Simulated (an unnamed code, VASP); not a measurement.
# TiS2: VASP beside the unnamed code, part 2 of 2

One calculation is typed for both programs; each brings its own data sets. How far apart do they land? The cell is taken from a series of runs on this material, whose earlier steps may have relaxed, scaled, displaced or heated it; both programs get it as it stands.

VASP 6.6.1 and the unnamed code.

So far: The starting structure; VASP: zone-centre phonons, PBEsol with D3(BJ).

## 3. The unnamed code: zone-centre phonons, PBEsol with D3(BJ)

Level of this step: the unnamed code beside VASP: Kohn-Sham DFT, plane waves, PBEsol with D3(BJ) (unnamed code).

The unnamed code runs on its PAW soft_1 files.

The same cell, functional, mesh and smearing now go to the unnamed code, which takes its cutoff from its data sets.

The input, input.yaml:

```yaml
crystal:
  lattice:
    - [3.2893118407, 0.0, 0.0]
    - [-1.6446559203, 2.848627615, 0.0]
    - [0.0, 0.0, 5.3166217312]
  atoms:
    - { symbol: S, position: [0.3333333333, 0.6666666667, 0.2702445825] }
    - { symbol: S, position: [0.6666666667, 0.3333333333, 0.7297554175] }
    - { symbol: Ti, position: [0.0, 0.0, 0.0] }
kpoints:
  mp_grid: { grid: [15, 15, 8] }
hamiltonian:
  xc: pbesol
  dispersion: d3bj
  pseudopotentials: { kind: paw, paw: { folder: soft_1 }, xc_functional: pbe }
scf:
  occupations: { method: methfessel_paxton, width: 0.2 }
output:
  eigenvalues: true
phonons:
  method: dfpt
```

Run with:

```console
> dft run input.yaml --threads 4 --pin off --max-ram 10240MiB --backend cpu --events-out ev --progress --plain --runs-dir out
```

Numbers of over 12 decimals in the logs are rounded to 6 here.

The log of the run:

```text
Engine: dft, aarch64-unknown-linux-gnu
Pseudopotentials: kind: paw
Pseudopotential: S, paw, valence charge 6, recommended cutoff 420 eV (normal), soft_1/S.paw
Pseudopotential: Ti, paw, valence charge 12, recommended cutoff 420 eV (normal), soft_1/Ti.paw
Functional definition: PBEsol
  exchange = pbesol_x
  correlation = pbesol_c
Crystal: 3 atoms, lattice volume = 49.817 Å³
Basis set: ecut = 420 eV, 989 PW (Γ), exchange–correlation on 48×48×72 points (8 copies of the dense FFT grid, shifted against one another)
Bands: 16, of which v1, the nominal top of the filled ones, is band 12 counted from 1 (11 counted from 0)
Symmetry: 12 space group operations
k-points: 488 of 1800 (irreducible under 2 space group operations, time reversal used)
Non-local potential: S, projectors of the file, l = 0: 2, l = 1: 2, l = 2: 1
Non-local potential: Ti, projectors of the file, l = 0: 3, l = 1: 2, l = 2: 3, l = 3: 1
PAW form: soft (Blöchl's): semilocal exchange-correlation on the pseudo side does not see the compensation charge
PAW frozen core: S, regenerated for the run's functional, and the local potential with it (the file was generated under x = pbe(κ = 0.804, μ = 0.219515), c = pbe(β = 0.066725))
PAW frozen core: Ti, regenerated for the run's functional, and the local potential with it (the file was generated under x = pbe(κ = 0.804, μ = 0.219515), c = pbe(β = 0.066725))
PAW one-centre angular grid: S, 110 points (default); XC on 64 Gauss nodes
PAW one-centre angular grid: Ti, 590 points (default); XC on 64 Gauss nodes
Initial density: superposition of atomic densities (chi_scale 0.1, normalization cell, long waves kept (reshape's long-wave potential 0.04 eV rms))
Initial wavefunctions: pseudopotential atomic-orbital guess
Functional: x = pbesol(κ = 0.804, μ = 0.123457), c = pbesol(β = 0.046)
SCF iter   1: F=—  HF=-4251.136169 eV  |F-HF|=—  |Δ(HF+E_count)|=         —  Δρ=1.09e-1  dr2=1.84e1  ethr=3.10e-3  ⟨swp⟩=5.3  Hψ=41572  notcnv=0
preconditioner: auto → Kerker (q_TF=auto, 2.416 Å⁻¹)  [metal: Δε(μ)=0.017 eV  Ē_g=6.777 eV  σ=0.200 eV  W_gap=0.07  n_scr=10 (ndim 8)  ℏωp=21.0 eV  f_vac=0.000  D(μ)=1.27/eV (n_scr^D=2)]
SCF iter   2: F=—  HF=-4249.694999 eV  |F-HF|=—  |Δ(HF+E_count)|=    1.44e0  S|Δr|=    0.00e0  Δρ=5.76e-2  dr2=6.14e0  ethr=3.10e-3  ⟨swp⟩=2.8  Hψ=14570  notcnv=0
SCF iter   3: F=—  HF=-4248.874755 eV  |F-HF|=—  |Δ(HF+E_count)|=   8.20e-1  S|Δr|=    0.00e0  Δρ=1.11e-2  dr2=1.80e-1  ethr=3.10e-3  ⟨swp⟩=3.2  Hψ=13855  notcnv=0
SCF iter   4: F=—  HF=-4248.845999 eV  |F-HF|=—  |Δ(HF+E_count)|=   2.88e-2  S|Δr|=    0.00e0  Δρ=3.80e-3  dr2=8.67e-3  ethr=7.49e-4  ⟨swp⟩=1.6  Hψ=11918  notcnv=0
SCF iter   5: F=—  HF=-4248.845027 eV  |F-HF|=—  |Δ(HF+E_count)|=   9.73e-4  S|Δr|=    0.00e0  Δρ=1.53e-3  dr2=1.58e-3  ethr=3.61e-5  ⟨swp⟩=2.3  Hψ=11567  notcnv=0
SCF iter   6: F=—  HF=-4248.845062 eV  |F-HF|=—  |Δ(HF+E_count)|=   3.56e-5  S|Δr|=    0.00e0  Δρ=4.11e-4  dr2=1.17e-4  ethr=6.60e-6  ⟨swp⟩=2.6  Hψ=11914  notcnv=0
SCF iter   7: F=—  HF=-4248.845063 eV  |F-HF|=—  |Δ(HF+E_count)|=   1.15e-6  S|Δr|=    0.00e0  Δρ=6.97e-5  dr2=3.26e-6  ethr=4.86e-7  ⟨swp⟩=2.7  Hψ=13547  notcnv=0
SCF iter   8: F=—  HF=-4248.845064 eV  |F-HF|=—  |Δ(HF+E_count)|=   1.14e-6  S|Δr|=    0.00e0  Δρ=1.57e-5  dr2=1.49e-7  ethr=1.36e-8  ⟨swp⟩=2.2  Hψ=11202  notcnv=0
SCF iter   9: F=—  HF=-4248.845064 eV  |F-HF|=—  |Δ(HF+E_count)|=   2.57e-7  S|Δr|=    0.00e0  Δρ=5.93e-6  dr2=2.23e-8  ethr=6.22e-10  ⟨swp⟩=2.4  Hψ=11917  notcnv=0
SCF iter  10: F=—  HF=-4248.845064 eV  |F-HF|=—  |Δ(HF+E_count)|=   2.08e-9  S|Δr|=    0.00e0  Δρ=5.64e-7  dr2=1.55e-10  ethr=9.29e-11  ⟨swp⟩=2.7  Hψ=12573  notcnv=0
SCF iter  11: F=-4248.845064 eV  HF=-4248.845064 eV  |F-HF|=2.73e-12  |Δ(HF+E_count)|=  1.16e-10  S|Δr|=    0.00e0  Δρ=1.29e-7  dr2=7.01e-12  ethr=1.00e-12  ⟨swp⟩=7.9  Hψ=42098  notcnv=0
the search or the solves at the SCF's close seem to have found levels that the self-consistency loop had missed (the run counts 2). By its estimate they hold under 1e-12 electrons; where the run keeps them, the occupations were computed again with them
SCF 1 converged in 11 iterations: F = -4248.845064 eV  dr2 = 7.01e-12
  greatest PAW one-centre occupation: 0.998 electrons in one spin orbital (limit 2), on the Ti atom at site 2 (counted from 0), in its partial waves of l = 0
DFPT response loops at Γ: preconditioner auto → Kerker (q_TF=auto, 2.416 Å⁻¹) (partly filled bands, converged f_vac=0.000); β = 1.00, the filter's whole step (`scf.mixing.beta` (0.50) is not read by the response loops under this deck's `scf.mixing.preconditioner`; to damp them name `kerker` or `kerker_dos`, under which they read `scf.mixing.beta`, and type it under 1.00, their step now; both keys bind the ground state too); Broyden in place of MSR1
SCF converged after 11 iterations
Stability not checked: this state was not tested for a lower state beside it, because cold or Methfessel-Paxton smearing, or corrected tetrahedra, fill the levels in a way that the test cannot read (fill_not_monotonic; see scf.lower_state_search)
Free energy (F): -4248.845064 eV
Harris-Foulkes:  -4248.845064 eV  (|F-HF|=2.73e-12)
Internal energy: -4248.845947 eV  (E = F + TS)
E sigma→0 (E₀):  -4248.845285 eV
Entropy (-TS):   0.000883 eV (0.294 meV/atom)
Fermi energy:    9.733290 eV
--- Per-component energies (eV) ---
  E_band       = -168.362406
  E_kinetic    = 493.714800
  E_local      = -1426.706669  (includes V_loc(G=0)·N_el)
  E_nonlocal   = 130.510050
  E_hartree    = 569.080826
  E_xc         = -293.129992
  E_vxc        = -312.644489  (∫ρ·V_xc dr)
  E_paw        = -2200.975381  (= ΣΔE_a)
  E_vpaw       = -191.397709  (= ΣTr[D̂ρ^β])
  E_aug_tail   = -0.000077  (compensation charges beyond the density's cutoff)
  E_ewald      = -1520.448605
  E_disp       = -1.154181  (pairwise vdW)
  E_core_change = 0.263283  (= ΣΔE_core)
  E_smearing   = 0.000883  (= −TS)
  E_closure    = 0.000000  (closes the sum)
  Σ components = -4248.845064   (vs F -4248.845064, Δ=0.00e0)
--- Band table (eV; the first three rows and the last of 488) ---
  k-point 0: bands = [... 8 lower, 6.9872, 10.1038, 10.1038, 10.2722, 10.3852, 10.3852, 10.5762, 13.2652]
  k-point 1: bands = [... 8 lower, 7.0019, 9.5847, 10.0345, 10.0345, 10.3812, 10.3812, 11.0065, 13.3663]
  k-point 2: bands = [... 8 lower, 7.0386, 8.5804, 9.8815, 9.8815, 10.3654, 10.3654, 11.3225, 13.6081]
  k-point 487: bands = [... 8 lower, 6.0784, 6.5289, 7.0245, 7.8472, 10.8579, 11.5868, 11.9282, 12.9891]
--- Phonons (Γ-DFPT): 4 representative perturbations + reference, on 488 of 1800 k-points (Σ response iterations 12) ---
  k mesh reduced under 2 symmetry operations, with k and −k counted as one. Each operation leaves every solved perturbation unchanged. A smaller set is not used because it would not reduce the number of displacements times k-points to solve
  ASR residual: 5.769e-5 → 0.000e0 eV/Å²; symmetrization residual: 8.796e-6 eV/Å²
  pairwise dispersion correction: d3bj (s6 = 1.0, s8 = 2.9491, a1 = 0.4466, a2_bohr = 6.1742), with the weights of each atom's references fixed at the reference crystal's, and the forces and stress that the weights' published response gives there kept as a pressure on the atom's counted neighbours (hamiltonian.dispersion)
  ASR residual per site (eV/Å²): 1.43e-6 1.43e-6 5.77e-5
  Γ frequencies (cm⁻¹): 0.00 0.00 0.00 209.06 209.06 251.10 251.10 356.04 406.98
  non-analytic LO–TO correction: not included (Born effective charges unavailable; polar crystals: no LO–TO splitting at Γ)
```

The job ended after 41 s (4 threads of Arm Neoverse V1, shared host; peak memory 1.4 GiB).

In the SCF lines HF is the Harris–Foulkes energy and dr2 the Hartree energy of the density residual, in eV; the loop may stop once dr2 is under the threshold and the program's other checks hold. Hψ counts applications of the Hamiltonian.

## 4. Side by side

Known differences besides the potentials themselves: the cutoff is 420 eV in the unnamed code and 500 eV in VASP; the unnamed code makes its cores anew for this functional, VASP keeps those of its PBE data sets; the unnamed code takes the dispersion share of the force constants at frozen C6 weights, VASP differentiates the full forces; VASP uses finite displacements, the unnamed code perturbation theory. Total energies have different zeros and are not compared.

Both answers:

```tsv
quantity	unnamed code	VASP	difference
optical mode 1 to 2 (cm⁻¹)	209.1	208.6	+0.22 %
optical mode 3 to 4 (cm⁻¹)	251.1	251.0	+0.05 %
optical mode 5 (cm⁻¹)	356.0	356.0	+0.02 %
optical mode 6 (cm⁻¹)	407.0	407.8	-0.20 %
```

Modes are paired by rising frequency, not by their patterns, so a pair may set unlike modes beside each other; they are those without the splitting of longitudinal modes.

## 5. What came out

- r.m.s. difference of the optical zone-centre modes, each program's sorted by frequency (zone-centre phonons, PBEsol with D3(BJ)): 0.44 cm⁻¹

What this shows: The r.m.s. difference of the optical zone-centre modes, each program's sorted by frequency is 0.44 cm⁻¹ (zone-centre phonons, PBEsol with D3(BJ)). How closely two codes agree says nothing of how well the functional describes the real material.

[Lines on the potential files, build, host, timing and source positions are cut from VASP's logs without a mark.]

[Logs are printed without paths, hosts, clocks, repeated set-up lines and the standing remarks that a program may print on its own settings, such as how far it seeks lower states.]

[Hosts, paths, dates, database ids (printed as entryN), source tags and the programs' standing remarks are cut or masked in the printed files.]

[VASP runs that did not converge can be left out without a line of their own.]
